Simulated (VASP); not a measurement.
## Hf3Te2: single point with PBE

Hf3Te2:

```
CELL_PARAMETERS angstrom
-1.84183 1.84183 9.35844
1.84183 -1.84183 9.35844
1.84183 1.84183 -9.35844
ATOMIC_POSITIONS crystal
Hf 0.90759 0.90759 0.00000
Hf 0.09241 0.09241 0.00000
Hf 0.50000 0.50000 0.00000
Te 0.33752 0.33752 0.00000
Te 0.66248 0.66248 0.00000
```

The cell comes from a database or a generator and needn't be the stable form of this composition.

```json
{
 "Program": "VASP 6.6.1",
 "Task": "single point",
 "Functional": "PBE",
 "Potentials or basis": "VASP PAW PBE potentials, release 64 (Hf_pv, Te)",
 "Cutoff": "520 eV",
 "k mesh": "8 × 8 × 8",
 "Occupations": "gaussian, width 0.1 eV",
 "Spin": "no spin polarisation",
 "Dipole correction": "no",
 "Further INCAR settings": "ALGO = Fast; EDIFF = 1e-06; NBANDS = 29"
}
```

```
Pressure               : 1.2 GPa
Largest force          : 0.173 eV/Å
Band gap on the k mesh : none (metal or under the smearing width)
```

Forces in eV/Å, atoms in the order of the input:
```
Hf   0.000  0.000  0.125
Hf   0.000  0.000 -0.125
Hf   0.000  0.000  0.000
Te   0.000  0.000 -0.173
Te   0.000  0.000  0.173
```

Stress tensor (GPa, compression positive):
```
1.35 0.00 0.00
0.00 1.35 0.00
0.00 0.00 0.95
```

Levels at points of the mesh, in eV from the Fermi level:
```csv
k point,band 19,band 20,band 21,band 22,band 23,band 24
"(0.00, 0.00, 0.00)",-1.35,-0.98,1.25,1.27,1.27,1.65
"(0.50, 0.00, 0.00)",-0.97,-0.74,-0.07,0.02,1.42,2.18
"(0.50, 0.50, 0.00)",-0.63,-0.61,-0.20,-0.20,0.97,1.81
"(0.50, 0.50, 0.50)",-1.31,-0.96,1.25,1.27,1.27,2.04
```

Wall time 11 min on 1 thread of Intel(R) Xeon(R) 6975P-C (Granite Rapids), with other jobs on the host, peak memory 0.77 GiB.

The run has no spin-orbit coupling, so splittings on Hf, Te are missing.
